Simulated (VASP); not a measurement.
# K3Li (Pm-3m) in VASP: single point with PBEsol

Aim: the single point of K3Li with PBEsol.

Program: VASP 6.6.1. These are calculated values, not measurements. Logs are shortened: lines on timing, memory, paths and dates and some standing lists are left out, and cuts for length are marked.

### Step 1. The crystal as given

Symmetry: Pm-3m, No. 221, cubic system. The conventional cell has a = 6.185 Å, b = 6.185 Å, c = 6.185 Å, α = 90.00°, β = 90.00°, γ = 90.00°. K (site symmetry 4/mmm) has 8 K at 4.37 Å and 4 Li at 4.37 Å as nearest neighbours. Li (site symmetry m-3m) has 12 K at 4.37 Å as nearest neighbours.

The cell comes from a database or a generator and needn't be the stable form of this composition.

### Step 2. Single point, PBEsol

INCAR reads:

```
SYSTEM = K3Li
PREC = Accurate
ENCUT = 520
EDIFF = 1E-6
ISMEAR = 0
SIGMA = 0.1
LREAL = .False.
LASPH = .True.
NELM = 100
ALGO = Fast
ISIF = 2
LWAVE = .False.
LCHARG = .False.
GGA = PS
NBANDS = 23
```

KPOINTS reads:

```
regular mesh
0
Gamma
  8 8 8
  0 0 0
```

POSCAR reads:

```
K3Li
1.0
    6.1851970000      0.0000000000      0.0000000000
    0.0000000000      6.1851970000      0.0000000000
    0.0000000000      0.0000000000      6.1851970000
K Li
3 1
Direct
    0.0000000000      0.5000000000      0.5000000000
    0.5000000000      0.0000000000      0.5000000000
    0.5000000000      0.5000000000      0.0000000000
    0.0000000000      0.0000000000      0.0000000000
```

Potentials or basis: VASP PAW PBE potentials, release 64 (K_sv, Li_sv).

The run is started by

```sh
cat potpaw_PBE.64/K_sv/POTCAR potpaw_PBE.64/Li_sv/POTCAR > POTCAR
mpirun -np 1 vasp_std > vasp.out
```

OUTCAR:

```text
SYSTEM = K3Li
   PREC = Accurate
   ENCUT = 520
   EDIFF = 1E-6
   ISMEAR = 0
   LREAL = .False.
   LASPH = .True.
   NELM = 100
   ISIF = 2
   GGA = PS

 ion  position               nearest neighbor table
   1  0.000  0.500  0.500-
   2  0.500  0.000  0.500-
   3  0.500  0.500  0.000-
   4  0.000  0.000  0.000-

  LATTYP: Found a simple cubic cell.
 ALAT       =     6.1851970000

  Lattice vectors:

 A1 = (   6.1851970000,   0.0000000000,   0.0000000000)
 A2 = (   0.0000000000,   6.1851970000,   0.0000000000)
 A3 = (   0.0000000000,   0.0000000000,   6.1851970000)

Analysis of symmetry for initial positions (statically):
=====================================================================
 Subroutine PRICEL returns:
 Original cell was already a primitive cell.

 Routine SETGRP: Setting up the symmetry group for a
 simple cubic supercell.

 Subroutine GETGRP returns: Found 48 space group operations
 (whereof 48 operations were pure point group operations)
 out of a pool of 48 trial point group operations.

The static configuration has the point symmetry O_h .

Analysis of symmetry for dynamics (positions and initial velocities):
=====================================================================
 Subroutine PRICEL returns:
 Original cell was already a primitive cell.

 Routine SETGRP: Setting up the symmetry group for a
 simple cubic supercell.

 Subroutine GETGRP returns: Found 48 space group operations
 (whereof 48 operations were pure point group operations)
 out of a pool of 48 trial point group operations.

The dynamic configuration has the point symmetry O_h .

 Subroutine INISYM returns: Found 48 space group operations
 (whereof 48 operations are pure point group operations),
 and found     1 'primitive' translations

----------------------------------------------------------------------------------------

                                     Primitive cell

  volume of cell :     236.6250

  direct lattice vectors                    reciprocal lattice vectors
     6.185197000  0.000000000  0.000000000     0.161676338  0.000000000  0.000000000
     0.000000000  6.185197000  0.000000000     0.000000000  0.161676338  0.000000000
     0.000000000  0.000000000  6.185197000     0.000000000  0.000000000  0.161676338

  length of vectors
     6.185197000  6.185197000  6.185197000     0.161676338  0.161676338  0.161676338

  position of ions in fractional coordinates (direct lattice)
     0.000000000  0.500000000  0.500000000
     0.500000000  0.000000000  0.500000000
     0.500000000  0.500000000  0.000000000
     0.000000000  0.000000000  0.000000000

  ion indices of the primitive-cell ions
   primitive index   ion index
                 1           1
                 2           2
                 3           3
                 4           4

----------------------------------------------------------------------------------------

 KPOINTS: regular mesh

Automatic generation of k-mesh.
 Grid dimensions read from file:
 generate k-points for:    8    8    8

 Generating k-lattice:

  Cartesian coordinates                     Fractional coordinates (reciprocal lattice)
     0.020209542  0.000000000  0.000000000     0.125000000  0.000000000  0.000000000
     0.000000000  0.020209542  0.000000000     0.000000000  0.125000000  0.000000000
     0.000000000  0.000000000  0.020209542     0.000000000  0.000000000  0.125000000

  Length of vectors
     0.020209542  0.020209542  0.020209542

  Shift w.r.t. Gamma in fractional coordinates (k-lattice)
     0.000000000  0.000000000  0.000000000

 Subroutine IBZKPT returns following result:
 ===========================================

 Found     35 irreducible k-points:

 Following reciprocal coordinates:
            Coordinates               Weight
  0.000000  0.000000  0.000000      1.000000
  0.125000  0.000000  0.000000      6.000000
  0.250000  0.000000  0.000000      6.000000
  0.375000  0.000000  0.000000      6.000000
  0.500000  0.000000  0.000000      3.000000
  0.125000  0.125000  0.000000     12.000000
[... 16 lines left out ...]
  0.375000  0.375000  0.125000     24.000000
  0.500000  0.375000  0.125000     24.000000
 [... further k-points ...]
   k-points           NKPTS =     35   k-points in BZ     NKDIM =     35   number of bands    NBANDS=     23
   number of dos      NEDOS =    301   number of ions     NIONS =      4
   total plane-waves  NPLWV = 110592
   dimension x,y,z NGX =    48 NGY =   48 NGZ =   48
   dimension x,y,z NGXF=    96 NGYF=   96 NGZF=   96
   ions per type =               3   1
   NGX,Y,Z   is equivalent  to a cutoff of  12.90, 12.90, 12.90 a.u.
   NGXF,Y,Z  is equivalent  to a cutoff of  25.80, 25.80, 25.80 a.u.
 SYSTEM =  K3Li
   PREC   = accura    normal or accurate (medium, high low for compatibility)
   ISTART =      0    job   : 0-new  1-cont  2-samecut
   ICHARG =      2    charge: 1-file 2-atom 10-const
   ISPIN  =      1    spin polarized calculation?
   LNONCOLLINEAR =      F non collinear calculations
   LSORBIT =      F    spin-orbit coupling
   LASPH  =      T    aspherical Exc in radial PAW
   ENCUT  =  520.0 eV  38.22 Ry    6.18 a.u.  11.50 11.50 11.50*2*pi/ulx,y,z
   NELM   =    100;   NELMIN=  2; NELMDL= -5     # of ELM steps
   EDIFF  = 0.1E-05   stopping-criterion for ELM
   LREAL  =      F    real-space projection
   EDIFFG = 0.1E-04   stopping-criterion for IOM
   NSW    =      0    number of steps for IOM
   IBRION =     -1    ionic relax: 0-MD 1-quasi-New 2-CG
   NFREE  =      0    steps in history (QN), initial steepest desc. (CG)
   ISIF   =      2    stress and relaxation
   ISYM   =      2    0-nonsym 1-usesym 2-fastsym
   POTIM  = 0.5000    time-step for ionic-motion
   TEBEG  =    0.0;   TEEND  =   0.0 temperature during run
   PSTRESS=    0.0 pullay stress
   NELECT =      30.0000    total number of electrons
   NUPDOWN=      -1.0000    fix difference up-down
   EMIN   =  10.00;   EMAX   =-10.00  energy-range for DOS
   EFERMI =   0.00;   METHOD = LEGACY
   ISMEAR =     0;   SIGMA  =   0.10  broadening in eV -4-tet -1-fermi 0-gaus
   EFERMI_NEDOS =   21; number of points for ismear=-14 and -15
   IALGO  =     68    algorithm
   IMIX   =      4    mixing-type and parameters
     AMIX     =   0.40;   BMIX     =  1.00
     AMIX_MAG =   1.60;   BMIX_MAG =  1.00
  volume/ion in A,a.u.               =      59.16       399.21
  Fermi-wavevector in a.u.,A,eV,Ry     =   0.822423  1.554153  9.202694  0.676379
  Thomas-Fermi vector in A             =   1.933755
   LORBIT       =      0    0 simple, 1 ext, 2 COOP (PROOUT), +10 PAW based schemes
   GGA     = PS    functional components
   LHFCALC =     F    Hartree Fock is set to
   AEXX    =    0.0000 exact exchange contribution
   IVDW    =     0    specifies the selected vdW correction
   LEPSILON=     F    determine dielectric tensor
   LRPA    =     F    only Hartree local field effects (RPA)
 non-spin polarized calculation
 RMM-DIIS sequential band-by-band and
 Gauss-broadening in eV      SIGMA  =   0.10
  energy-cutoff  :      520.00
  volume of cell :      236.62
 maximum number of plane-waves:      6432
 NGX is ok and might be reduce to    48
   NGX = 23   NGY = 23   NGZ = 23

 number of electron      30.0000005 magnetization

 Free energy of the ion-electron system (eV)
  ---------------------------------------------------
  ext. energy  EPLUGINS =         0.00000000
  ---------------------------------------------------
  free energy    TOTEN  =        -4.94935235 eV

  energy without entropy =       -4.93404198  energy(sigma->0) =       -4.94169717

 E-fermi :  -0.0992     XC(G=0):  -5.9194

 val. band max:       -0.1015181059   @ k =   0.3750   0.3750   0.2500
 cond. band min:      -0.0961939609   @ k =   0.2500   0.2500   0.0000
 fundamental gap:      0.0053241450
 Fermi energy:        -0.0991884374

 k-point     1 :       0.0000    0.0000    0.0000
  band No.  band energies     occupation
      1     -47.4340      2.00000
      2     -31.9537      2.00000
      3     -31.9432      2.00000
      4     -31.9432      2.00000
      5     -15.5537      2.00000
      6     -15.5537      2.00000
[... 15 lines left out ...]
     22       2.7145      0.00000
     23       2.7145      0.00000

 k-point     2 :       0.1250    0.0000    0.0000
  band No.  band energies     occupation
      1     -47.4340      2.00000
      2     -31.9533      2.00000
      3     -31.9436      2.00000
      4     -31.9432      2.00000
      5     -15.5518      2.00000
      6     -15.5518      2.00000
[... 15 lines left out ...]
     22       2.6452      0.00000
     23       2.7575      0.00000

 k-point     3 :       0.2500    0.0000    0.0000
  band No.  band energies     occupation
      1     -47.4340      2.00000
      2     -31.9523      2.00000
      3     -31.9445      2.00000
      4     -31.9432      2.00000
      5     -15.5469      2.00000
      6     -15.5469      2.00000
[... 15 lines left out ...]
     22       2.7798      0.00000
     23       2.8792      0.00000

 k-point     4 :       0.3750    0.0000    0.0000
  band No.  band energies     occupation
      1     -47.4340      2.00000
      2     -31.9510      2.00000
      3     -31.9459      2.00000
      4     -31.9432      2.00000
      5     -15.5413      2.00000
      6     -15.5413      2.00000
[... 15 lines left out ...]
     22       3.0479      0.00000
     23       3.1888      0.00000

 k-point     5 :       0.5000    0.0000    0.0000
  band No.  band energies     occupation
      1     -47.4340      2.00000
      2     -31.9502      2.00000
      3     -31.9467      2.00000
      4     -31.9432      2.00000
      5     -15.5386      2.00000
      6     -15.5386      2.00000
[... 434 lines left out ...]
 k-point    22 :       0.5000    0.2500    0.1250
  band No.  band energies     occupation
      1     -47.4340      2.00000
      2     -31.9490      2.00000
      3     -31.9467      2.00000
      4     -31.9444      2.00000
      5     -15.5628      2.00000
      6     -15.5204      2.00000
[... 15 lines left out ...]
     22       3.0059      0.00000
     23       3.0596      0.00000

 k-point    23 :       0.3750    0.3750    0.1250
  band No.  band energies     occupation
      1     -47.4340      2.00000
      2     -31.9487      2.00000
      3     -31.9462      2.00000
      4     -31.9452      2.00000
      5     -15.5678      2.00000
      6     -15.5200      2.00000
[... 15 lines left out ...]
     22       3.1248      0.00000
     23       3.3992      0.00000

 k-point    24 :       0.5000    0.3750    0.1250
  band No.  band energies     occupation
      1     -47.4340      2.00000
      2     -31.9479      2.00000
      3     -31.9467      2.00000
      4     -31.9454      2.00000
      5     -15.5693      2.00000
      6     -15.5221      2.00000
[... 15 lines left out ...]
     22       3.2265      0.00000
     23       3.2547      0.00000

 [... further k-points ...]
[... 5 lines left out ...]
  --------------------------------------------------------------------------------------
  -------------------------------------------------------------------------------------
  Total       -0.2741577     -0.2741577     -0.2741577      0.0000000      0.0000000     -0.0000000
  in kB       -1.8563095     -1.8563095     -1.8563095      0.0000000      0.0000000     -0.0000000
  external PRESSURE =      -1.8563095 kB  Pullay stress =       0.0000000 kB

 VOLUME and BASIS-vectors are now :
 -----------------------------------------------------------------------------
  energy-cutoff  :      520.00
  volume of cell :      236.62
      direct lattice vectors                 reciprocal lattice vectors
     6.185197000  0.000000000  0.000000000     0.161676338  0.000000000  0.000000000
     0.000000000  6.185197000  0.000000000     0.000000000  0.161676338  0.000000000
     0.000000000  0.000000000  6.185197000     0.000000000  0.000000000  0.161676338

 POSITION                                       TOTAL-FORCE (eV/Angst)
 -----------------------------------------------------------------------------------
      0.00000      3.09260      3.09260         0.000000      0.000000      0.000000
      3.09260      0.00000      3.09260         0.000000      0.000000      0.000000
      3.09260      3.09260      0.00000         0.000000      0.000000      0.000000
      0.00000      0.00000      0.00000         0.000000      0.000000      0.000000
 -----------------------------------------------------------------------------------
    total drift:                                0.000000     -0.000000     -0.000000

  FREE ENERGIE OF THE ION-ELECTRON SYSTEM (eV)
  ---------------------------------------------------
  free  energy   TOTEN  =        -4.9493523533 eV

  energy  without entropy=       -4.9340419808  energy(sigma->0) =       -4.94169717
```

It took 9.6 min on 1 thread of AMD EPYC 7R13 (Zen 3), shared host; peak memory 0.39 GiB.

What came out:

- Free energy: -4.9494 eV
- Band gap on the k mesh: none (metal or under the smearing width)

Caveat: the cutoff is under 1.25 times the usual one of these potentials, so pressure, stress and relaxed cells hold a basis-set (Pulay) error; the PAW data sets were made with another functional, which shifts forces and pressure a little.
